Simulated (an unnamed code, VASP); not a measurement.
## B (Boron): VASP beside the unnamed code

Aim: how closely do two programs agree when they are given the same cell, functional and k mesh? The cell is taken from a series of runs on this material, whose earlier steps may have relaxed, scaled, displaced or heated it; both programs get it as it stands.

Main program and level: unnamed code; plane waves, with VASP 6.6.1 beside it; PBE and LDA.

### 1. Set-up

Symmetry: R-3m, No. 166, trigonal system. The conventional cell has a = 4.918 Å, b = 4.918 Å, c = 12.581 Å, α = 90.00°, β = 90.00°, γ = 120.00°. Nearest to B lie 6 B at 1.67 to 1.81 Å. Nearest to B lie 5 B at 1.79 to 1.81 Å.

### 2. The unnamed code: dielectric response, PBE

The unnamed code runs on its default PAW (the set named soft_2) files.

The response to a field tests empty states and converges slowly with the mesh.

Contents of input.yaml:

```yaml
crystal:
  lattice:
    - [2.45895, 1.4196754444, 4.1935]
    - [-2.45895, 1.4196754444, 4.1935]
    - [0.0, -2.8393508888, 4.1935]
  atoms:
    - { symbol: B, position: [0.01019, 0.65361, 0.01019] }
    - { symbol: B, position: [0.01019, 0.01019, 0.65361] }
    - { symbol: B, position: [0.65361, 0.01019, 0.01019] }
    - { symbol: B, position: [0.98981, 0.34639, 0.98981] }
    - { symbol: B, position: [0.34639, 0.98981, 0.98981] }
    - { symbol: B, position: [0.98981, 0.98981, 0.34639] }
    - { symbol: B, position: [0.22118, 0.6306, 0.22118] }
    - { symbol: B, position: [0.22118, 0.22118, 0.6306] }
    - { symbol: B, position: [0.6306, 0.22118, 0.22118] }
    - { symbol: B, position: [0.77882, 0.3694, 0.77882] }
    - { symbol: B, position: [0.3694, 0.77882, 0.77882] }
    - { symbol: B, position: [0.77882, 0.77882, 0.3694] }
kpoints:
  mp_grid: { grid: [6, 6, 6] }
hamiltonian:
  xc: pbe
scf:
  occupations: { method: fixed }
dielectric: {}
```

Numbers of over 12 decimals in the logs are rounded to 6 here.

The program printed:

```text
GPUs: using 1 of 1 available (devices: 1).
Engine: dft, x86_64-unknown-linux-gnu
Pseudopotentials: kind: paw
Pseudopotential: B, paw, valence charge 3, recommended cutoff 420 eV (normal), B.paw
Functional definition: PBE
  parameter kappa = 0.804
  parameter beta = 0.066725
  exchange = pbe_x(kappa = kappa, mu = beta*pi^2/3)
  correlation = pbe_c(beta = beta)
device memory: the entry about to start is reckoned to put 3.2 GiB on a device that reports 71.4 GiB free (of which the cap on the GPU budget leaves the run 24.0 GiB)
GPU FFT provider: cuFFT
GPU libraries: cuBLAS 13.8.1, cuFFT 12.4.0, cuSOLVER 12.3.2
Crystal: 12 atoms, lattice volume = 87.835 Å³
Basis set: ecut = 420 eV, 1731 PW (Γ), exchange–correlation on 72×72×72 points (8 copies of the dense FFT grid, shifted against one another)
Bands: 30, of which v1, the nominal top of the filled ones, is band 18 counted from 1 (17 counted from 0)
Symmetry: 12 space group operations
k-points: 68 of 216 (irreducible under 2 space group operations, time reversal used)
Non-local potential: B, projectors of the file, l = 0: 2, l = 1: 2, l = 2: 1
PAW form: soft (Blöchl's): semilocal exchange-correlation on the pseudo side does not see the compensation charge
PAW one-centre angular grid: B, 110 points (default); XC on 64 Gauss nodes
Initial density: superposition of atomic densities (neutral atoms: chi_scale 0, normalization atom), corrected by the library's trained network
Initial wavefunctions: pseudopotential atomic-orbital guess
GPU buffer pool allocated for 46656 grid points (all kernels)
GPU transforms: local potential and band sums: pruned to the plane-wave sphere, on 36×36×36
Functional: x = pbe(κ = 0.804, μ = 0.219515), c = pbe(β = 0.066725)
SCF iter   1: F=—  HF=-1870.971802 eV  |F-HF|=—  |Δ(HF+E_count)|=         —  Δρ=6.57e-3  dr2=3.46e-2  ethr=1.77e-3  ⟨swp⟩=4.6  Hψ=9427  notcnv=0  defer=657
preconditioner: auto → none  [insulator: Δε(μ)=1.493 eV  Ē_g=12.296 eV  n_scr=14 (ndim 8)  ℏωp=23.8 eV  f_vac=0.000  ε∞_Penn≈4.7]
SCF iter   2: F=—  HF=-1870.963143 eV  |F-HF|=—  |Δ(HF+E_count)|=   8.66e-3  Δρ=2.85e-3  dr2=4.27e-3  ethr=9.61e-5  ⟨swp⟩=2.2  Hψ=3708  notcnv=0  defer=676
SCF iter   3: F=—  HF=-1870.963304 eV  |F-HF|=—  |Δ(HF+E_count)|=   1.61e-4  Δρ=6.67e-4  dr2=5.76e-4  ethr=1.19e-5  ⟨swp⟩=2.0  Hψ=2933  notcnv=0  defer=676
SCF iter   4: F=—  HF=-1870.963228 eV  |F-HF|=—  |Δ(HF+E_count)|=   7.62e-5  Δρ=2.93e-4  dr2=5.58e-5  ethr=1.60e-6  ⟨swp⟩=2.0  Hψ=2660  notcnv=0  defer=675
SCF iter   5: F=—  HF=-1870.963275 eV  |F-HF|=—  |Δ(HF+E_count)|=   4.66e-5  Δρ=8.39e-5  dr2=4.82e-6  ethr=1.55e-7  ⟨swp⟩=2.0  Hψ=2592  notcnv=0  defer=642
SCF iter   6: F=—  HF=-1870.963282 eV  |F-HF|=—  |Δ(HF+E_count)|=   7.80e-6  Δρ=1.44e-5  dr2=1.01e-7  ethr=1.34e-8  ⟨swp⟩=2.1  Hψ=2890  notcnv=0  defer=563
SCF iter   7: F=—  HF=-1870.963282 eV  |F-HF|=—  |Δ(HF+E_count)|=   9.99e-8  Δρ=2.56e-6  dr2=3.90e-9  ethr=2.81e-10  ⟨swp⟩=2.0  Hψ=2678  notcnv=0  defer=563
SCF iter   8: F=-1870.963283 eV  HF=-1870.963283 eV  |F-HF|=1.03e-10  |Δ(HF+E_count)|=   4.58e-9  Δρ=2.84e-7  dr2=5.30e-11  ethr=1.00e-12  ⟨swp⟩=9.0  Hψ=10684  notcnv=0
SCF 1 converged in 8 iterations: F = -1870.963283 eV  dr2 = 5.30e-11
  greatest PAW one-centre occupation: 0.547 electrons in one spin orbital (limit 2), on the B atom at site 4 (counted from 0), in its partial waves of l = 0
the response reads at least the filled bands of the reference SCF and the lowest empty band at each k-point, and that SCF's band table does not vouch for those bands. The notice of the band table in this run's record says why
device memory: the entry about to start is reckoned to put 0.4 GiB on a device that reports 71.3 GiB free (of which the cap on the GPU budget leaves the run 23.9 GiB)
NSCF: frozen V_eff on 1 k-points
device memory: the entry about to start is reckoned to put 0.4 GiB on a device that reports 71.3 GiB free (of which the cap on the GPU budget leaves the run 23.9 GiB)
NSCF: frozen V_eff on 1 k-points
device memory: the entry about to start is reckoned to put 0.4 GiB on a device that reports 71.3 GiB free (of which the cap on the GPU budget leaves the run 23.9 GiB)
NSCF: frozen V_eff on 1 k-points
device memory: the entry about to start is reckoned to put 0.4 GiB on a device that reports 71.3 GiB free (of which the cap on the GPU budget leaves the run 23.9 GiB)
NSCF: frozen V_eff on 1 k-points
device memory: the entry about to start is reckoned to put 0.4 GiB on a device that reports 71.3 GiB free (of which the cap on the GPU budget leaves the run 23.9 GiB)
NSCF: frozen V_eff on 1 k-points
device memory: the entry about to start is reckoned to put 0.1 GiB (of the 0.1 GiB reckoned in all, the device holds 0.1 GiB already) on a device that reports 71.3 GiB free (of which the cap on the GPU budget leaves the run 23.9 GiB)
device memory: the entry about to start is reckoned to put 1.7 GiB (of the 1.7 GiB reckoned in all, the device holds 0.1 GiB already) on a device that reports 71.3 GiB free (of which the cap on the GPU budget leaves the run 23.9 GiB)
DFPT response loops at Γ: preconditioner auto → none (the input reference at scf.mixing.eps_inf says where Resta's filter doesn't serve); β = 0.50; Broyden in place of MSR1
── the response to a field inside a basis, on 6×6×6 k-points: an SCF that follows is theirs, and a resumed run solves both again ──
device memory: the entry about to start is reckoned to put 0.2 GiB on a device that reports 74.1 GiB free (of which the cap on the GPU budget leaves the run 23.9 GiB)
GPU FFT provider: cuFFT
GPU libraries: cuBLAS 13.8.1, cuFFT 12.4.0, cuSOLVER 12.3.2
Bands: 19, of which v1, the nominal top of the filled ones, is band 18 counted from 1 (17 counted from 0)
k-points: 28 of 216
Initial density: handed on by an earlier stage of this run
Initial wavefunctions: pseudopotential atomic-orbital guess (no wavefunctions were taken with the density)
GPU buffer pool allocated for 46656 grid points (all kernels)
GPU transforms: band sums: pruned to the plane-wave sphere, on 36×36×36
Eigensolver: Dense (28 Hₖ)
SCF iter   1: F=—  HF=-1870.952749 eV  |F-HF|=—  |Δ(HF+E_count)|=         —  Δρ=1.55e-4  dr2=3.93e-6  ethr=1.00e-1
preconditioner: auto → none  [insulator: Δε(μ)=1.522 eV  Ē_g=8.372 eV  n_scr=14 (ndim 8)  ℏωp=23.8 eV  f_vac=0.000  ε∞_Penn≈9.1]
SCF iter   2: F=—  HF=-1870.952755 eV  |F-HF|=—  |Δ(HF+E_count)|=   6.30e-6  Δρ=7.79e-5  dr2=9.67e-7  ethr=1.09e-8
SCF iter   3: F=-1870.952758 eV  HF=-1870.952758 eV  |F-HF|=3.13e-8  |Δ(HF+E_count)|=   2.21e-6  Δρ=4.36e-6  dr2=3.88e-8  ethr=2.69e-9
SCF 1 converged in 3 iterations: F = -1870.952758 eV  dr2 = 3.88e-8
  greatest PAW one-centre occupation: 0.546 electrons in one spin orbital (limit 2), on the B atom at site 3 (counted from 0), in its partial waves of l = 0
device memory: the entry about to start is reckoned to put 0.1 GiB on a device that reports 73.9 GiB free (of which the cap on the GPU budget leaves the run 23.9 GiB)
device memory: the entry about to start is reckoned to put 1.8 GiB on a device that reports 73.8 GiB free (of which the cap on the GPU budget leaves the run 23.8 GiB)
DFPT response loops at Γ: mixed as the last ones told, above
SCF converged after 8 iterations
Free energy (F): -1870.963283 eV
Harris-Foulkes:  -1870.963283 eV  (|F-HF|=1.03e-10)
Internal energy: -1870.963283 eV  (E = F + TS)
E sigma→0 (E₀):  -1870.963283 eV
Fermi energy:    8.969928 eV
--- Per-component energies (eV) ---
  E_band       = 90.393523
  E_kinetic    = 594.925524
  E_local      = -369.276496  (includes V_loc(G=0)·N_el)
  E_nonlocal   = 135.599203
  E_hartree    = 111.045403
  E_xc         = -388.071283
  E_vxc        = -460.914461  (∫ρ·V_xc dr)
  E_paw        = -943.207571  (= ΣΔE_a)
  E_vpaw       = -32.030999  (= ΣTr[D̂ρ^β])
  E_aug_tail   = -0.000032  (compensation charges beyond the density's cutoff)
  E_ewald      = -1011.978030
  E_smearing   = -0.000000  (= −TS)
  E_closure    = -0.000000  (closes the sum)
  Σ components = -1870.963283   (vs F -1870.963283, Δ=0.00e0)
--- Band table (eV; the first three rows and the last of 68) ---
  k-point 0: bands = [... 14 lower, 7.5985, 8.1006, 8.1006, 8.6119, 10.4678, 13.4434, 13.4434, 13.6626, ... 8 higher]
  k-point 1: bands = [... 14 lower, 7.2557, 7.6371, 7.7368, 8.2646, 10.7122, 12.4412, 12.8991, 14.1964, ... 8 higher]
  k-point 2: bands = [... 14 lower, 6.4374, 6.6184, 6.9413, 8.3211, 11.0107, 12.6081, 12.7949, 13.2703, ... 8 higher]
  k-point 67: bands = [... 14 lower, 6.0241, 7.1194, 7.1194, 8.9699, 11.5704, 11.7174, 11.7174, 13.8098, ... 8 higher]
--- Dielectric response (ions clamped): 3 representative field directions + reference, inside a basis on a mesh of 216 k-points (Σ response iterations 15) ---
  ε∞ (high-frequency dielectric tensor):
       10.326064    -0.000000     0.000000
        0.000000    10.326064     0.000000
        0.000000     0.000000     7.656778
  Born effective charges Z* (e; rows j = field, columns β = displacement):
    site 0:
        -0.25318   -0.03926   -0.01714
        -0.03926   -0.29852    0.00990
        -0.27630    0.15952    0.05436
    site 1:
        -0.32119    0.00000   -0.00000
         0.00000   -0.23051   -0.01980
         0.00000   -0.31904    0.05436
    site 2:
        -0.25318    0.03926    0.01714
         0.03926   -0.29852    0.00990
         0.27630    0.15952    0.05436
    site 3:
        -0.25318   -0.03926   -0.01714
        -0.03926   -0.29852    0.00990
        -0.27630    0.15952    0.05436
    site 4:
        -0.25318    0.03926    0.01714
         0.03926   -0.29852    0.00990
         0.27630    0.15952    0.05436
    site 5:
        -0.32119    0.00000   -0.00000
         0.00000   -0.23051   -0.01980
         0.00000   -0.31904    0.05436
    site 6:
         0.47701   -0.34842    0.02796
        -0.34842    0.07469   -0.01614
        -0.05456    0.03150   -0.05436
    site 7:
[...]
site 8:
[...]
site 9:
[...]
-0.34842    0.07469   -0.01614
        -0.05456    0.03150   -0.05436
    site 10:
         0.47701    0.34842   -0.02796
         0.34842    0.07469   -0.01614
         0.05456    0.03150   -0.05436
    site 11:
        -0.12647    0.00000    0.00000
         0.00000    0.67817    0.03228
         0.00000   -0.06300   -0.05436
  Z* charge neutrality: 9.807e-3 e pre-enforcement
  solved inside a basis spanned on kpoints, on 6×6×6 k-points, its susceptibility summed on 10×10×10: ε∞ is read to err by 4.1e-2, Z* by 5.1e-3 e (field_mesh: kpoints solves on kpoints); Z* is corrected for what the basis lacks
```

Wall time 15 s (1 × NVIDIA H100 80GB HBM3 (shared by up to 3 runs) with 3 threads of AMD EPYC 7R13 (Zen 3), shared host).

In the SCF lines HF is the Harris–Foulkes energy and dr2 the Hartree energy of the density residual, in eV; the loop may stop once dr2 is under the threshold and the program's other checks hold. Hψ counts applications of the Hamiltonian.

(Part 1 of 3 ends here.)

[Lines on the potential files, build, host, timing and source positions are cut from VASP's logs without a mark.]

[Logs are printed without paths, hosts, clocks, repeated set-up lines and the standing remarks that a program may print on its own settings, such as how far it seeks lower states.]

[Hosts, paths, dates, database ids (printed as entryN), source tags and the programs' standing remarks are cut or masked in the printed files.]

[VASP runs that did not converge can be left out without a line of their own.]
